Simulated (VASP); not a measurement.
# Sr4Li3Sb4S12 (a cell with a defect) in VASP: further runs, part 2 of 3

VASP 6.6.1.

## (3) Single point, PBE

Input file INCAR:

```
SYSTEM = Sr4Li3Sb4S12
PREC = Accurate
ENCUT = 520
EDIFF = 1E-7
ISMEAR = -1
SIGMA = 0.05
LREAL = Auto
LASPH = .True.
NELM = 100
ALGO = Normal
ISIF = 2
LWAVE = .False.
LCHARG = .True.
GGA = PE
LELF = .True.
LVHAR = .True.
NELECT = 142.0
NBANDS = 88
```

Input file KPOINTS:

```
Automatic mesh
0
Gamma
  2 1 1
  0 0 0
```

Input file POSCAR:

```
Sr4Li3Sb4S12
1.0
    6.0486000000      0.0000000000      0.0000000000
    0.0000000000     12.5725200000      0.0000000000
   -0.0439650000      0.0000000000      8.0997010000
Li Sr Sb S
3 4 4 12
Direct
    0.2435657552      0.7524346750      0.3987678064
    0.7287927800      0.2596615476      0.6818152917
    0.3585201315      0.7328602380      0.9313059828
    0.7543022474      0.5765669890      0.2313789114
    0.2243662051      0.1305068515      0.3389384374
    0.3302875899      0.4067044634      0.8319689826
    0.6914725821      0.9301635631      0.6355296325
    0.7751161043      0.9075427997      0.1402767831
    0.2487245669      0.4180546143      0.3237897300
    0.2380625874      0.0717596790      0.8335122494
    0.7559926282      0.5829062113      0.6754693784
    0.3678285158      0.8631046123      0.1330049097
    0.5976978144      0.3568337931      0.4102126733
    0.6209067620      0.1054919777      0.8715259983
    0.3247616119      0.6278295839      0.6539994501
    0.8512054325      0.7754690388      0.3730508077
    0.1277770453      0.2989376831      0.0994481154
    0.1448603224      0.2230976765      0.6414681233
    0.7882956027      0.7210567173      0.8776249889
    0.7227681887      0.0601629586      0.3192463524
    0.3046780859      0.5665849010      0.1518451113
    0.2325233209      0.9361607697      0.6150473950
    0.8308492685      0.4242108981      0.8205364618
```

Potentials or basis: VASP PAW PBE potentials, release 64 (Li_sv, Sr_sv, Sb, S).

Run with:

```sh
$ cat potpaw_PBE.64/Li_sv/POTCAR potpaw_PBE.64/Sr_sv/POTCAR potpaw_PBE.64/Sb/POTCAR potpaw_PBE.64/S/POTCAR > POTCAR
$ mpirun -np 1 vasp_std > vasp.out
```

OUTCAR:

```text
SYSTEM = Sr4Li3Sb4S12
   PREC = Accurate
   ENCUT = 520
   EDIFF = 1E-7
   ISMEAR = -1
   LREAL = Auto
   LASPH = .True.
   NELM = 100
   ISIF = 2
   GGA = PE
   NELECT = 142.0

 ion  position               nearest neighbor table
   1  0.244  0.752  0.399-  16 2.40  15 2.64  12 2.67
   2  0.729  0.260  0.682-  23 2.43  14 2.56  18 2.58  13 2.63   6 3.28
   3  0.359  0.733  0.931-  12 2.31  15 2.61  19 2.64
   4  0.754  0.577  0.231-  21 2.79  16 2.81  13 3.26  21 3.40  19 3.40  11 3.60   9 3.67   9 3.73
                            23 3.87   8 4.23   6 4.64
   5  0.224  0.131  0.339-  18 2.76  17 2.93  20 3.15  20 3.16  22 3.31   9 3.62  13 3.68  12 3.85
[... 416 lines left out ...]
  Total       10.5731363     10.7358703     11.2844103      1.9658027      2.1182894      1.4662956
  in kB       27.5022500     27.9255445     29.3523761      5.1133359      5.5099756      3.8140461
  external PRESSURE =      28.2600569 kB  Pullay stress =       0.0000000 kB

 VOLUME and BASIS-vectors are now :
 -----------------------------------------------------------------------------
  energy-cutoff  :      520.00
  volume of cell :      615.95
      direct lattice vectors                 reciprocal lattice vectors
     6.048600000  0.000000000  0.000000000     0.165327514  0.000000000  0.000897394
     0.000000000 12.572520000  0.000000000     0.000000000  0.079538549  0.000000000
    -0.043965000  0.000000000  8.099701000     0.000000000  0.000000000  0.123461348

 POSITION                                       TOTAL-FORCE (eV/Angst)
 -----------------------------------------------------------------------------------
      1.45570      9.46000      3.22990         0.174973      0.004987     -0.061229
      4.37820      3.26460      5.52250         0.393040     -0.253454     -0.222013
      2.12760      9.21390      7.54330         0.040012     -0.259892     -0.452839
      4.55230      7.24890      1.87410         0.696065     -0.250358     -0.283834
      1.34220      1.64080      2.74530         0.205904     -0.746196     -0.561709
      1.96120      5.11330      6.73870        -0.296855      0.438411     -0.076761
[... 15 lines left out ...]
      1.37940     11.76990      4.98170        -0.619029      0.238912     -0.167482
      4.98940      5.33340      6.64610        -0.661864     -0.090713      1.056777
 -----------------------------------------------------------------------------------
    total drift:                               -0.008336     -0.003387      0.003748

  FREE ENERGIE OF THE ION-ELECTRON SYSTEM (eV)
  ---------------------------------------------------
  free  energy   TOTEN  =       -97.7317463914 eV

  energy  without entropy=      -97.7317463416  energy(sigma->0) =      -97.73174637
```

Run time: 3.1 min. Hardware: 1 thread of Intel Xeon Platinum 8488C (Sapphire Rapids), shared host; peak memory 0.62 GiB.

Results:

```yaml
Free_energy: -97.7317 eV
Largest_force: 2.014 eV/Å
```

Forces in eV/Å, atoms in the order of the input:
```
Li   0.175  0.005 -0.061
Li   0.393 -0.253 -0.222
Li   0.040 -0.260 -0.453
Sr   0.696 -0.250 -0.284
Sr   0.206 -0.746 -0.562
Sr  -0.297  0.438 -0.077
Sr   0.945 -0.288 -0.239
Sb  -0.995 -0.200  0.417
Sb  -1.447 -0.667  0.914
Sb  -0.692  0.165  0.191
Sb  -0.735  1.127 -1.499
S    0.502  0.243  0.289
S    0.779  0.040 -0.006
S    0.531  0.335 -0.409
S    0.750 -0.464  0.358
S   -0.097  0.400 -0.215
S    0.242 -0.468  0.430
S   -0.070 -0.040  0.613
S    0.104 -0.216  0.396
S    0.342  0.090  0.590
S   -0.092  0.861 -1.060
S   -0.619  0.239 -0.167
S   -0.662 -0.091  1.057
```

Levels at points of the mesh, in eV from the Fermi level:
```tsv
k point	band 67	band 68	band 69	band 70	band 71	band 72	band 73	band 74	band 75	band 76
(0.00, 0.00, 0.00)	-1.52	-1.43	-1.25	-1.14	-1.03	1.51	1.64	1.80	1.85	2.10
(0.50, 0.00, 0.00)	-1.46	-1.27	-1.10	-0.97	-0.88	0.87	1.25	1.38	1.67	1.70
```

Caveat: the k points lie up to 0.78 Å⁻¹ apart; the cell carries a net charge on a neutralising background, which shifts energy and pressure; the cell is charged against a uniform background, so pressure and absolute levels hang on convention; the cutoff is under 1.25 times the usual one of these potentials, so pressure, stress and relaxed cells hold a basis-set (Pulay) error; spin-orbit coupling is left out, which moves the levels of the heavy elements.

## (4) Single point, PBE

Input file INCAR:

```
SYSTEM = Sr4Li3Sb4S12
PREC = Accurate ; ENCUT = 520
EDIFF = 1E-7 ; ISMEAR = -1
SIGMA = 0.05 ; LREAL = Auto
LASPH = .TRUE. ; NELM = 60
ALGO = Normal ; ISIF = 2
LWAVE = .FALSE. ; LCHARG = .TRUE.
GGA = PE ; LELF = .TRUE.
LVHAR = .TRUE. ; NBANDS = 88
NELECT = 142.0
```

Input file KPOINTS:

```
regular mesh
0
G
  2 1 1
  0 0 0
```

Input file POSCAR:

```
Sr4Li3Sb4S12
1.0
    6.0486000000      0.0000000000      0.0000000000
    0.0000000000     12.5725200000      0.0000000000
   -0.0439650000      0.0000000000      8.0997010000
Li Sr Sb S
3 4 4 12
Direct
    0.2504809323      0.7749281767      0.4289541058
    0.7334160000      0.2761180734      0.6741730343
    0.3510974921      0.7175570212      0.9086384794
    0.8076526629      0.5803848393      0.2176253173
    0.2409495211      0.1261481390      0.3117769409
    0.2994141437      0.3979393153      0.8583279803
    0.7051913418      0.9063179060      0.6168622768
    0.7663955854      0.9074712150      0.1437583931
    0.2286051266      0.4117710690      0.3216415026
    0.2203487487      0.0716642328      0.8416113138
    0.8191381225      0.6017488936      0.6559501394
    0.3857744344      0.8770556738      0.1454621597
    0.5768946639      0.3707689469      0.4504734187
    0.6060483400      0.1008151111      0.8880698189
    0.3097908915      0.6132342601      0.6687407350
    0.8160874663      0.7750554384      0.3704457732
    0.0783009886      0.2840957899      0.1094361384
    0.0859746933      0.2106021704      0.6329245981
    0.7882691365      0.7288594490      0.8830819804
    0.7712091434      0.0754343600      0.3397162438
    0.3199883801      0.5812518095      0.1542526076
    0.2019853755      0.9400422509      0.6125040912
    0.7656948551      0.4401583772      0.8411668529
```

Run with:

```sh
$ cat potpaw_PBE.64/Li_sv/POTCAR potpaw_PBE.64/Sr_sv/POTCAR potpaw_PBE.64/Sb/POTCAR potpaw_PBE.64/S/POTCAR > POTCAR
$ mpirun -np 1 vasp_std > vasp.out
```

It took 3.5 min on 1 thread of Intel Xeon Platinum 8488C (Sapphire Rapids), shared host; peak memory 0.6 GiB.

It converged, with:

```yaml
Free_energy: -96.7040 eV
Largest_force: 1.831 eV/Å
```

Forces in eV/Å, atoms in the order of the input:
```
Li  -0.132 -0.206 -0.065
Li   0.080 -0.383  0.250
Li   0.046  0.077  0.169
Sr  -0.284 -0.701 -0.766
Sr   0.610 -1.057  0.626
Sr  -0.471  0.528 -0.731
Sr  -0.100  1.315  0.853
Sb   0.476  1.697  0.496
Sb  -0.256  0.656  0.466
Sb  -0.499  0.151 -0.343
Sb   0.279 -1.012  0.894
S   -1.297 -0.309  0.025
S   -0.155  0.163 -0.818
S   -0.045  0.304 -0.621
S   -0.935  0.337 -0.011
S    0.627 -0.438 -0.173
S    0.423  0.641  0.178
S    0.980  0.117  0.557
S   -0.052 -0.270 -0.549
S   -0.426 -1.399 -0.387
S   -0.243 -0.949  0.013
S    0.466 -0.193 -0.055
S    0.907  0.933 -0.008
```

Levels at points of the mesh, in eV from the Fermi level:
| k point | band 68 | band 69 | band 70 | band 71 | band 72 | band 73 | band 74 | band 75 |
| --- | --- | --- | --- | --- | --- | --- | --- | --- |
| (0.00, 0.00, 0.00) | -0.91 | -0.81 | -0.77 | -0.48 | 1.48 | 1.49 | 1.64 | 1.78 |
| (0.50, 0.00, 0.00) | -0.86 | -0.81 | -0.76 | -0.62 | 0.48 | 1.14 | 1.41 | 1.67 |

Caveat: the k points lie up to 0.78 Å⁻¹ apart; the cell carries a net charge on a neutralising background, which shifts energy and pressure; the cell is charged against a uniform background, so pressure and absolute levels hang on convention; the cutoff is under 1.25 times the usual one of these potentials, so pressure, stress and relaxed cells hold a basis-set (Pulay) error; spin-orbit coupling is left out, which moves the levels of the heavy elements.

## (5) Single point, PBE

Input file INCAR:

```
  PREC = Accurate
  ENCUT = 520
  EDIFF = 1E-6
  ISMEAR = -1
  SIGMA = 0.05
  LREAL = Auto
  LASPH = True
  NELM = 80
  ALGO = Normal
  ISIF = 2
  LWAVE = False
  LCHARG = True
  GGA = PE
  LELF = True
  LVHAR = True
  NELECT = 142.0
  NBANDS = 88
```

Input file KPOINTS:

```
Automatic mesh
0
Gamma
  2 1 1
```

Input file POSCAR:

```
Sr4Li3Sb4S12
1.0
    6.0486000000      0.0000000000      0.0000000000
    0.0000000000     12.5725200000      0.0000000000
   -0.0439650000      0.0000000000      8.0997010000
Li Sr Sb S
3 4 4 12
Direct
    0.3064966137      0.8421859739      0.4065829097
    0.7588604014      0.2674245100      0.6787904887
    0.3305421392      0.7590761438      0.8715383444
    0.8298597720      0.5756522956      0.1749076910
    0.2658060883      0.1094211821      0.3287775685
    0.3035988973      0.3940339725      0.8790694866
    0.6965555782      0.9303385479      0.6274552604
    0.7659333103      0.9094199095      0.1324740259
    0.2211310115      0.4335725853      0.3373828244
    0.2053589001      0.0715608327      0.8650936621
    0.7451862972      0.5836459198      0.6581107130
    0.3399613449      0.8613547642      0.1089546392
    0.5772985252      0.3495003388      0.3741125753
    0.6345587142      0.0975858460      0.8777854886
    0.3650195382      0.6369765170      0.6882105895
    0.9067912623      0.7731465132      0.3506796115
    0.0663565972      0.2965912959      0.1606849438
    0.1873991884      0.2372237228      0.6505795708
    0.8164529700      0.7212476099      0.8847363625
    0.7250587583      0.0413839071      0.3318641021
    0.2935390564      0.5469945564      0.1023618032
    0.2043019557      0.9564192381      0.6105040174
    0.8275864973      0.4398958999      0.8379321656
```

Run with:

```sh
$ cat potpaw_PBE.64/Li_sv/POTCAR potpaw_PBE.64/Sr_sv/POTCAR potpaw_PBE.64/Sb/POTCAR potpaw_PBE.64/S/POTCAR > POTCAR
$ mpirun -np 1 vasp_std > vasp.out
```

Run time: 3.1 min. Hardware: 1 thread of Intel Xeon Platinum 8488C (Sapphire Rapids), shared host; peak memory 0.6 GiB.

It converged, with:

| Item | Value |
| --- | --- |
| Free energy | -96.2323 eV |
| Largest force | 2.401 eV/Å |

Forces on the atoms (eV/Å):
```
Li  -0.629 -0.999 -0.711
Li   0.181  0.084 -0.120
Li  -0.230  0.170  0.697
Sr  -0.907 -0.008 -0.489
Sr  -0.316  0.856  0.107
Sr   0.367 -0.289 -0.486
Sr   0.769 -0.703  0.728
Sb  -0.451 -1.637 -0.807
Sb   0.600 -0.759  0.760
Sb   1.759  1.081 -1.226
Sb   0.407  1.399 -0.196
S    1.093  0.838  0.595
S    0.164  0.358  0.135
S   -1.176  0.163 -0.338
S   -0.632 -1.081 -1.097
S   -0.638  0.699 -0.026
S   -0.099 -0.704 -0.322
S   -0.455 -1.664  0.310
S    0.375  0.099 -0.733
S    0.085  1.423  0.886
S    0.665  1.514  0.926
S   -0.127 -0.027  0.763
S   -0.806 -0.814  0.642
```

Levels at points of the mesh, in eV from the Fermi level:
| k point | band 69 | band 70 | band 71 | band 72 | band 73 | band 74 |
| --- | --- | --- | --- | --- | --- | --- |
| (0.00, 0.00, 0.00) | -0.77 | -0.64 | -0.50 | 1.20 | 1.40 | 1.78 |
| (0.50, 0.00, 0.00) | -0.78 | -0.60 | -0.57 | 0.48 | 0.93 | 1.24 |

Caveat: the k points lie up to 0.78 Å⁻¹ apart; the cell carries a net charge on a neutralising background, which shifts energy and pressure; the cell is charged against a uniform background, so pressure and absolute levels hang on convention; the cutoff is under 1.25 times the usual one of these potentials, so pressure, stress and relaxed cells hold a basis-set (Pulay) error; the atoms stand as in a frame of molecular dynamics; spin-orbit coupling is left out, which moves the levels of the heavy elements.

(Continued in part 3 of 3.)
